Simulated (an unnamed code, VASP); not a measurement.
# Cross-check of HfB2 between VASP and the unnamed code

Aim: how closely do two programs agree when they are given the same cell, functional and k mesh?

Main program and level: unnamed code; plane waves, with VASP 6.6.1 beside it; band structure at PBE, spin-orbit coupling and single point at PBE, spin-orbit coupling.

**1. Starting point**

It takes space group P6/mmm (No. 191, hexagonal). Conventional cell: a = 3.140 Å, b = 3.140 Å, c = 3.480 Å, α = 90.00°, β = 90.00°, γ = 120.00°. Nearest to Hf lie 12 B at 2.51 Å. Nearest to B lie 3 B at 1.81 Å and 6 Hf at 2.51 Å. Farther neighbours are not listed.

**2. The unnamed code: band structure, PBE, spin-orbit coupling**

The unnamed code runs on its fully relativistic PAW (standard-fr) files.

The same path points are solved in both programs, so levels can be compared one by one.

The input, input.yaml:

```yaml
crystal:
  lattice:
    - [3.14, 0.0, 0.0]
    - [-1.57, 2.7193197679, 0.0]
    - [0.0, 0.0, 3.48]
  atoms:
    - { symbol: Hf, position: [0.0, 0.0, 0.0] }
    - { symbol: B, position: [0.3333333333, 0.6666666667, 0.5] }
    - { symbol: B, position: [0.6666666667, 0.3333333333, 0.5] }
hamiltonian:
  xc: pbe
  pseudopotentials: { kind: paw_fr }
magnetization:
  noncollinear: true
  spin_orbit: true
kpoints:
  mp_grid: { grid: [10, 10, 8] }
  band_path:
    path:
      - [0.0, 0.0, 0.0]
      - [0.13333, 0.0, 0.0]
      - [0.3, 0.0, 0.0]
      - [0.46667, 0.0, 0.0]
      - [0.46667, 0.06667, 0.0]
      - [0.41111, 0.17778, 0.0]
      - [0.35556, 0.28889, 0.0]
      - [0.28889, 0.28889, 0.0]
      - [0.17778, 0.17778, 0.0]
      - [0.06667, 0.06667, 0.0]
      - [0.0, 0.0, 0.03333]
      - [0.0, 0.0, 0.2]
      - [0.0, 0.0, 0.36667]
      - [0.0, 0.0, 0.5]
      - [0.16667, 0.0, 0.5]
      - [0.3, 0.0, 0.5]
      - [0.46667, 0.0, 0.5]
      - [0.46667, 0.06667, 0.5]
      - [0.41111, 0.17778, 0.5]
      - [0.35556, 0.28889, 0.5]
      - [0.28889, 0.28889, 0.5]
      - [0.17778, 0.17778, 0.5]
      - [0.06667, 0.06667, 0.5]
      - [0.5, 0.0, 0.46667]
      - [0.5, 0.0, 0.3]
      - [0.5, 0.0, 0.13333]
      - [0.33333, 0.33333, 0.0]
      - [0.33333, 0.33333, 0.16667]
      - [0.33333, 0.33333, 0.33333]
      - [0.33333, 0.33333, 0.5]
    npoints: 1
scf:
  occupations: { method: fermi_dirac, width: 0.05 }
  n_extra_bands: 14
output:
  forces: true
  stress: true
  eigenvalues: true
  write_density: true
  write_potential: true
  elf: true
  volumetric_format: npy
```

Launch:

```console
$ dft run input.yaml --threads 2 --pin off --max-ram 4608MiB --backend cpu --events-out ev --progress --plain --runs-dir out
```

Numbers of over 12 decimals in the logs are rounded to 6 here.

Output:

```text
scf.n_extra_bands = 14 over 32 filled bands (N_el = 32.0): the run solves 46 bands
Engine: dft, aarch64-unknown-linux-gnu
Pseudopotentials: kind: paw_fr
Pseudopotential: Hf, paw_fr, valence charge 26, recommended cutoff 420 eV (normal), Hf.paw#standard-fr
Pseudopotential: B, paw_fr, valence charge 3, recommended cutoff 420 eV (normal), B.paw#standard-fr
Functional definition: PBE
  parameter kappa = 0.804
  parameter beta = 0.066725
  exchange = pbe_x(kappa = kappa, mu = beta*pi^2/3)
  correlation = pbe_c(beta = beta)
non-collinear run that drives no moment, with spin-orbit: no starting moment large enough to seed its density (crystal.atoms[].spin), no starting occupations that ask for one, no magnetisation constraint and no magnetic field, so the semilocal B_xc is pinned to zero
Crystal: 3 atoms, lattice volume = 29.715 Å³
Basis set: ecut = 420 eV, 563 PW (Γ), exchange–correlation on 48×48×48 points (8 copies of the dense FFT grid, shifted against one another)
Bands: 46, of which v1, the nominal top of the filled ones, is band 32 counted from 1 (31 counted from 0)
Symmetry: 24 space group operations + 24 with time reversal
Magnetic group: BNS 191.234 (UNI 1464), of the structure as read, at distance tolerance 3.1e-5 Å
k-points: 70 of 800
Projection manifold: j_resolved (fully-relativistic pseudo-atomic orbitals)
Non-local potential: Hf, projectors of the file, l = 0: 3, l = 1: 4, l = 2: 4, l = 3: 6
Non-local potential: B, projectors of the file, l = 0: 2, l = 1: 4, l = 2: 2
PAW form: soft (Blöchl's): semilocal exchange-correlation on the pseudo side does not see the compensation charge
PAW one-centre angular grid: Hf, 590 points (default); XC on 64 Gauss nodes
PAW one-centre angular grid: B, 110 points (default); XC on 64 Gauss nodes
Initial density: superposition of atomic densities (chi_scale 0.1, normalization cell, long waves kept (reshape's long-wave potential 0.00 eV rms))
Initial wavefunctions: pseudopotential atomic-orbital guess
Functional: x = pbe(κ = 0.804, μ = 0.219515), c = pbe(β = 0.066725)
SCF iter   1: F=—  HF=-16055.543367 eV  |F-HF|=—  |Δ(HF+E_count)|=         —  Δρ=6.68e-2  dr2=2.03e0  dr2_m=0.00e0 (ungated)  ethr=3.10e-3  |M|=0.00e0 ∫|m|=0.00e0 μB  |m|>n=0.0e0 m-floor=0.0e0 τ_xc=0.0e0  β_m=0.30  ⟨swp⟩=4.8  Hψ=6419  notcnv=0  defer=76
preconditioner: auto → none  [insulator: Δε(μ)=0.206 eV  Ē_g=18.542 eV  σ=0.050 eV  W_gap=0.59  n_scr=8 (ndim 8)  ℏωp=37.3 eV  f_vac=0.000  D(μ)=0.29/eV (n_scr^D=0)  ε∞_Penn≈5.0]
SCF iter   2: F=—  HF=-16054.909947 eV  |F-HF|=—  |Δ(HF+E_count)|=   6.33e-1  Δρ=2.74e-2  dr2=1.61e-1  dr2_m=0.00e0 (ungated)  ethr=3.10e-3  |M|=0.00e0 ∫|m|=0.00e0 μB  |m|>n=0.0e0 m-floor=0.0e0 τ_xc=0.0e0  β_m=0.35  ⟨swp⟩=2.8  Hψ=2899  notcnv=0  defer=470
SCF iter   3: F=—  HF=-16054.852081 eV  |F-HF|=—  |Δ(HF+E_count)|=   5.79e-2  Δρ=1.36e-2  dr2=2.29e-2  dr2_m=0.00e0 (ungated)  ethr=5.02e-4  |M|=0.00e0 ∫|m|=0.00e0 μB  |m|>n=0.0e0 m-floor=0.0e0 τ_xc=0.0e0  β_m=0.46  ⟨swp⟩=2.8  Hψ=2822  notcnv=0  defer=492
SCF iter   4: F=—  HF=-16054.845702 eV  |F-HF|=—  |Δ(HF+E_count)|=   6.38e-3  Δρ=4.07e-3  dr2=1.71e-3  dr2_m=0.00e0 (ungated)  ethr=7.15e-5  |M|=0.00e0 ∫|m|=0.00e0 μB  |m|>n=0.0e0 m-floor=0.0e0 τ_xc=0.0e0  β_m=0.52  ⟨swp⟩=2.0  Hψ=2733  notcnv=0  defer=492
SCF iter   5: F=—  HF=-16054.845517 eV  |F-HF|=—  |Δ(HF+E_count)|=   1.85e-4  Δρ=6.27e-4  dr2=5.89e-5  dr2_m=0.00e0 (ungated)  ethr=5.33e-6  |M|=0.00e0 ∫|m|=0.00e0 μB  |m|>n=0.0e0 m-floor=0.0e0 τ_xc=0.0e0  β_m=0.61  ⟨swp⟩=2.0  Hψ=1956  notcnv=0  defer=492
SCF iter   6: F=—  HF=-16054.845516 eV  |F-HF|=—  |Δ(HF+E_count)|=   1.67e-6  Δρ=1.21e-4  dr2=1.93e-6  dr2_m=0.00e0 (ungated)  ethr=1.84e-7  |M|=0.00e0 ∫|m|=0.00e0 μB  |m|>n=0.0e0 m-floor=0.0e0 τ_xc=0.0e0  β_m=0.73  ⟨swp⟩=2.0  Hψ=2484  notcnv=0  defer=492
SCF iter   7: F=-16054.845515 eV  HF=-16054.845515 eV  |F-HF|=4.43e-8  |Δ(HF+E_count)|=   3.78e-7  Δρ=1.03e-5  dr2=5.36e-8  dr2_m=0.00e0 (ungated)  ethr=3.13e-10  |M|=0.00e0 ∫|m|=0.00e0 μB  |m|>n=0.0e0 m-floor=0.0e0 τ_xc=0.0e0  ⟨swp⟩=12.1  Hψ=11578  notcnv=0
SCF 1 converged in 7 iterations: F = -16054.845515 eV  dr2 = 5.36e-8
  greatest PAW one-centre occupation: 0.998 electrons in one spin orbital (limit 2), on the Hf atom at site 0 (counted from 0), in its partial waves of l = 0
NSCF: frozen V_eff on 30 k-points
SCF converged after 7 iterations
Magnetization: |M| = 0.0000 μB,  M = (+0.0000, +0.0000, +0.0000) μB
Absolute magnetization: 0.0000 μB (∫|m|)
  site 0: m = (+0.0000, +0.0000, +0.0000) μB, |m| = 0.0000 μB  (R = 1.04 Å)
  site 1: m = (+0.0000, +0.0000, +0.0000) μB, |m| = 0.0000 μB  (R = 0.75 Å)
  site 2: m = (+0.0000, +0.0000, +0.0000) μB, |m| = 0.0000 μB  (R = 0.75 Å)
Free energy (F): -16054.845515 eV
Harris-Foulkes:  -16054.845515 eV  (|F-HF|=4.43e-8)
Internal energy: -16054.842989 eV  (E = F + TS)
E sigma→0 (E₀):  -16054.844252 eV
Entropy (-TS):   -0.002526 eV (-0.842 meV/atom)
Fermi energy:    20.427370 eV
--- Per-component energies (eV) ---
  E_band       = 128.464639
  E_kinetic    = 526.192299
  E_local      = -5275.437898  (includes V_loc(G=0)·N_el)
  E_nonlocal   = -1223.246480
  E_hartree    = 2515.221210
  E_xc         = -366.697718
  E_vxc        = -346.242783  (∫ρ·V_xc dr)
  E_paw        = -7103.871825  (= ΣΔE_a)
  E_vpaw       = 1416.744077  (= ΣTr[D̂ρ^β])
  E_aug_tail   = -0.000007  (compensation charges beyond the density's cutoff)
  E_ewald      = -5127.002568
  E_smearing   = -0.002526  (= −TS)
  E_closure    = -0.000000  (closes the sum)
  Σ components = -16054.845515   (vs F -16054.845515, Δ=0.00e0)
--- Forces (eV/Å), atoms counted from 1 ---
  atom   1  Hf    -0.00000000    -0.00000000     0.00000000
  atom   2  B     -0.00000000    -0.00000000     0.00000000
  atom   3  B     -0.00000000     0.00000000     0.00000000
  max |Σ_I F_I| component: 2.78e-17 eV/Å
--- Stress (GPa, compression-positive) ---
        0.951353       0.000000       0.000000
        0.000000       0.951353       0.000000
        0.000000       0.000000       1.128757
  P = ⅓ Tr σ = 1.0105 GPa (10.105 kbar)
--- Band table (eV; the first three rows and the last of 70) ---
  k-point 0: bands = [... 28 lower, 17.6502, 17.6502, 17.7522, 17.7522, 24.3977, 24.3977, 24.5585, 24.5585, ... 10 higher]
  k-point 1: bands = [... 28 lower, 17.8096, 17.8096, 19.1597, 19.1597, 23.0899, 23.0899, 23.2784, 23.2784, ... 10 higher]
  k-point 2: bands = [... 28 lower, 18.2679, 18.2679, 20.6390, 20.6390, 21.8452, 21.8452, 21.9720, 21.9720, ... 10 higher]
  k-point 69: bands = [... 28 lower, 17.0894, 17.0894, 17.4590, 17.4590, 24.9771, 24.9771, 26.0350, 26.0350, ... 10 higher]
```

Wall time 23 s (2 threads of Arm Neoverse N1, shared host); peak memory 0.52 GiB; 45 s of CPU time.

**3. VASP: band structure, PBE, spin-orbit coupling**

The same cell, functional, mesh and smearing now go to VASP, with its own data sets and cutoff.

Lines of VASP's logs that name or quote its potential files are left out.

The input, INCAR:

```
SYSTEM = HfB2
PREC = Accurate
ENCUT = 420
EDIFF = 1E-06
NELM = 100
ISMEAR = -1
SIGMA = 0.05
LREAL = .FALSE.
ALGO = Normal
GGA = PE
LNONCOLLINEAR = .TRUE.
MAGMOM = 0 0 0 0 0 0 0 0 0
NBANDS = 28
GGA_COMPAT = .FALSE.
LASPH = .TRUE.
LSORBIT = .TRUE.
LMAXMIX = 4
LORBIT = 11
LWAVE = .FALSE.
LCHARG = .FALSE.
KPAR = 4
```

The input, POSCAR:

```
HfB2
1.0
    3.1400000000      0.0000000000      0.0000000000
   -1.5700000000      2.7193197679      0.0000000000
    0.0000000000      0.0000000000      3.4800000000
Hf B
1 2
Direct
    0.0000000000      0.0000000000      0.0000000000
    0.3333333333      0.6666666667      0.5000000000
    0.6666666667      0.3333333333      0.5000000000
```

The input, KPOINTS:

```
Automatic mesh
0
Gamma
10 10 8
0 0 0
```

The input, KPOINTS_OPT:

```
Line mode
16
Line-mode
Reciprocal
  0.00000000   0.00000000   0.00000000 GAMMA
  0.50000000   0.00000000   0.00000000 M

  0.50000000   0.00000000   0.00000000 M
  0.33333333   0.33333333   0.00000000 K

  0.33333333   0.33333333   0.00000000 K
  0.00000000   0.00000000   0.00000000 GAMMA

  0.00000000   0.00000000   0.00000000 GAMMA
  0.00000000   0.00000000   0.50000000 A

  0.00000000   0.00000000   0.50000000 A
  0.50000000   0.00000000   0.50000000 L

  0.50000000   0.00000000   0.50000000 L
  0.33333333   0.33333333   0.50000000 H

  0.33333333   0.33333333   0.50000000 H
  0.00000000   0.00000000   0.50000000 A

  0.50000000   0.00000000   0.50000000 L
  0.50000000   0.00000000   0.00000000 M

  0.33333333   0.33333333   0.00000000 K
  0.33333333   0.33333333   0.50000000 H
```

PAW data sets: Hf_pv and B (PBE family, release 64).

Launch:

```console
$ mpirun -np 4 vasp_ncl
```

Output:

```text
[banner, memory and clock lines left out]
running    4 mpi-ranks, on    1 nodes
 distrk:  each k-point on    1 cores,    4 groups
 distr:  one band on    1 cores,    1 groups

 POSCAR found type information on POSCAR HfB
 POSCAR found :  2 types and       3 ions
 LDA part: xc-table for (Slater+PW92), standard interpolation
 POSCAR, INCAR and KPOINTS ok, starting setup
 FFT: planning ... GRIDC
 FFT: planning ... GRID_SOFT
 FFT: planning ... GRID
 WAVECAR not read
 entering main loop
       N       E                     dE             d eps       ncg     rms          rms(c)
DAV:   1     0.397642944272E+02    0.39764E+02   -0.69448E+03  3928   0.928E+02
DAV:   2    -0.269844354815E+02   -0.66749E+02   -0.62979E+02  4624   0.247E+02
DAV:   3    -0.294297647711E+02   -0.24453E+01   -0.24185E+01  5268   0.361E+01
DAV:   4    -0.294472220228E+02   -0.17457E-01   -0.17424E-01  4916   0.329E+00
DAV:   5    -0.294473535607E+02   -0.13154E-03   -0.13152E-03  4836   0.263E-01    0.585E+01
DAV:   6    -0.271630550412E+02    0.22843E+01   -0.35088E+00  4684   0.130E+01    0.407E+01
DAV:   7    -0.270914863405E+02    0.71569E-01   -0.10607E+00  4840   0.722E+00    0.208E+01
DAV:   8    -0.270818007594E+02    0.96856E-02   -0.42241E-02  4716   0.140E+00    0.493E+00
DAV:   9    -0.270606046460E+02    0.21196E-01   -0.72509E-02  4596   0.199E+00    0.913E-01
DAV:  10    -0.270600483419E+02    0.55630E-03   -0.76916E-03  4524   0.654E-01    0.334E-01
DAV:  11    -0.270600011896E+02    0.47152E-04   -0.15311E-04  4760   0.102E-01    0.204E-01
DAV:  12    -0.270599919501E+02    0.92395E-05   -0.52523E-05  4620   0.530E-02    0.148E-02
DAV:  13    -0.270599914595E+02    0.49065E-06   -0.31045E-06  4528   0.139E-02
   1 F= -.27059991E+02 E0= -.27058738E+02  d E =-.250610E-02  mag=    -0.0000     0.0000    -0.0000
 Start KPOINTS_OPT (optional k-point list driver)
k-point batch [1-70\144]
       N       E                     dE             ncg
DAV:   1    -0.323575836262E+04   -0.23587E+05     3928
DAV:   2    -0.778251000751E+04   -0.45468E+04     4796
DAV:   3    -0.795868300272E+04   -0.17617E+03     5056
DAV:   4    -0.796040169478E+04   -0.17187E+01     4808
DAV:   5    -0.796042097759E+04   -0.19283E-01     4744
DAV:   6    -0.796042134915E+04   -0.37156E-03     4888
DAV:   7    -0.796042135877E+04   -0.96201E-05     4084
DAV:   8    -0.796042135910E+04   -0.33715E-06     3452
[...]
k-point batch [141-144\144]
       N       E                     dE             ncg
DAV:   1     0.379580677867E+05   -0.27864E+04      224
DAV:   2     0.376955070231E+05   -0.26256E+03      264
DAV:   3     0.376867454664E+05   -0.87616E+01      312
DAV:   4     0.376866886105E+05   -0.56856E-01      296
DAV:   5     0.376866881663E+05   -0.44419E-03      276
DAV:   6     0.376866881614E+05   -0.48487E-05      292
DAV:   7     0.376866881614E+05   -0.59488E-07      204
```

From OUTCAR (step 3):

```text
ion  position               nearest neighbor table
   1  0.000  0.000  0.000-   2 2.51   3 2.51   2 2.51   3 2.51   3 2.51   3 2.51   2 2.51   2 2.51
                             3 2.51   3 2.51   2 2.51   2 2.51
   2  0.333  0.667  0.500-   3 1.81   3 1.81   3 1.81   1 2.51   1 2.51   1 2.51   1 2.51   1 2.51
                             1 2.51
   3  0.667  0.333  0.500-   2 1.81   2 1.81   2 1.81   1 2.51   1 2.51   1 2.51   1 2.51   1 2.51
                             1 2.51

  LATTYP: Found a hexagonal cell.
 ALAT       =     3.1400000000
 C/A-ratio  =     1.1082802548

 Subroutine GETGRP returns: Found 24 space group operations
 (whereof 24 operations were pure point group operations)

The static configuration has the point symmetry D_6h.

 Found     70 irreducible k-points:

   k-points           NKPTS =     70   k-points in BZ     NKDIM =     70   number of bands    NBANDS=     28

   dimension x,y,z NGX =    24 NGY =   24 NGZ =   24
   dimension x,y,z NGXF=    48 NGYF=   48 NGZF=   48

   ENCUT  =  420.0 eV  30.87 Ry    5.56 a.u.   5.25  5.25  5.82*2*pi/ulx,y,z

   NELECT =      16.0000    total number of electrons

 k-points in reciprocal lattice and weights: Automatic mesh
   0.00000000  0.00000000  0.00000000       0.001
   0.10000000  0.00000000  0.00000000       0.007
   0.20000000  0.00000000  0.00000000       0.007
   0.30000000  0.00000000  0.00000000       0.007
   0.40000000  0.00000000  0.00000000       0.007
   0.50000000  0.00000000  0.00000000       0.004
   0.10000000  0.10000000  0.00000000       0.007
   0.20000000  0.10000000  0.00000000       0.015
   0.30000000  0.10000000  0.00000000       0.015
[...]
0.40000000  0.20000000  0.50000000       0.007
   0.30000000  0.30000000  0.50000000       0.007

 average (electrostatic) potential at core
       1 -34.4502       2 -25.0922       3 -25.0922

 E-fermi :   7.5628

 k-point     1 :       0.0000    0.0000    0.0000
  band No.  band energies     occupation
    ...
     12       4.7175      1.00000
     13       4.8172      1.00000
     14       4.8172      1.00000
     15       4.9029      1.00000
     16       4.9029      1.00000
     17      11.5447      0.00000
     18      11.5447      0.00000
     19      11.7091      0.00000
     20      11.7091      0.00000
     21      12.2524      0.00000
    ...

 k-point     2 :       0.1000    0.0000    0.0000
  band No.  band energies     occupation
    ...
     12       4.6984      1.00000
     13       4.7782      1.00000
     14       4.7782      1.00000
     15       4.8753      1.00000
     16       4.8753      1.00000
     17      10.9163      0.00000
     18      10.9163      0.00000
     19      11.4695      0.00000
     20      11.4695      0.00000
     21      11.5891      0.00000
    ...

 k-point     3 :       0.2000    0.0000    0.0000
  band No.  band energies     occupation
    ...
     12       4.3017      1.00000
     13       4.6791      1.00000
     14       4.6791      1.00000
     15       5.3065      1.00000
     16       5.3065      1.00000
     17       9.8296      0.00000
     18       9.8296      0.00000
     19      11.1303      0.00000
     20      11.1303      0.00000
     21      11.4134      0.00000
    ...

  Total        0.1377779      0.1377779      0.2833884      0.0000000     -0.0000000      0.0000000
  in kB        7.4288408      7.4288408     15.2800046      0.0000000     -0.0000000      0.0000000
  external PRESSURE =      10.0458954 kB  Pullay stress =       0.0000000 kB

  energy-cutoff  :      420.00
  volume of cell :       29.71
      direct lattice vectors                 reciprocal lattice vectors
     3.140000000  0.000000000  0.000000000     0.318471338  0.183869512  0.000000000
    -1.570000000  2.719319768  0.000000000     0.000000000  0.367739025  0.000000000
     0.000000000  0.000000000  3.480000000     0.000000000  0.000000000  0.287356322

 POSITION                                       TOTAL-FORCE (eV/Angst)
 -----------------------------------------------------------------------------------
      0.00000      0.00000      0.00000         0.000000      0.000000     -0.000000
     -0.00000      1.81288      1.74000        -0.000000      0.000000     -0.000000
      1.57000      0.90644      1.74000         0.000000     -0.000000      0.000000
 -----------------------------------------------------------------------------------
    total drift:                               -0.000000      0.000000     -0.000000

  FREE ENERGIE OF THE ION-ELECTRON SYSTEM (eV)
  ---------------------------------------------------
  free  energy   TOTEN  =       -27.0599914595 eV

  energy  without entropy=      -27.0574853607  energy(sigma->0) =      -27.05873841

 Spin-Orbit-Coupling matrix elements
 Ion:    1  E_soc:     -1.3129425
 Ion:    2  E_soc:     -0.0000566
 Ion:    3  E_soc:     -0.0000566

 total charge
# of ion       s       p       d       tot
------------------------------------------
    1        0.298   6.631   1.843   8.772
    2        0.664   1.275   0.000   1.939
    3        0.664   1.275   0.000   1.939
--------------------------------------------------
tot          1.626   9.180   1.843  12.649

 magnetization (x)
# of ion       s       p       d       tot
------------------------------------------
    1       -0.000  -0.000   0.000  -0.000
    2        0.000   0.000   0.000   0.000
    3        0.000   0.000   0.000   0.000
--------------------------------------------------
tot          0.000  -0.000   0.000   0.000

 magnetization (y)
# of ion       s       p       d       tot
------------------------------------------
    1        0.000   0.000   0.000   0.000
    2        0.000   0.000   0.000   0.000
    3       -0.000   0.000   0.000  -0.000
--------------------------------------------------
tot          0.000   0.000   0.000   0.000

 magnetization (z)
# of ion       s       p       d       tot
------------------------------------------
    1        0.000   0.000   0.000   0.000
    2        0.000   0.000   0.000   0.000
    3        0.000   0.000   0.000   0.000
--------------------------------------------------
tot          0.000   0.000   0.000   0.000

[... 3 further parts left out ...]
```

The run ends at a pressure of 1.00 GPa.

**4. Comparison**

Known differences besides the PAW data sets themselves: spin-orbit coupling enters by fully relativistic files in the unnamed code and inside the spheres in VASP; the data sets hold 32 valence electrons in the unnamed code (fully relativistic PAW (standard-fr) files) and 16 in VASP. Total energies have different zeros and are not compared.

Compared:

```
      quantity  unnamed  VASP  difference
pressure (GPa)    1.01  1.00       +0.01
```

Levels from 3 eV below to 2 eV above the Fermi level differ by 26 meV r.m.s. and 85 meV at most; each VASP level is matched to the nearest of the unnamed code, which flatters the figure a little. The unnamed code's pressure holds a Pulay correction of 0.19 GPa; VASP's holds none.

[end of part 1 of 2]

[Lines on the potential files, build, host, timing and source positions are cut from VASP's logs without a mark.]

[Logs are printed without paths, hosts, clocks, repeated set-up lines and the standing remarks that a program may print on its own settings, such as how far it seeks lower states.]

[Hosts, paths, dates, database ids (printed as entryN), source tags and the programs' standing remarks are cut or masked in the printed files.]
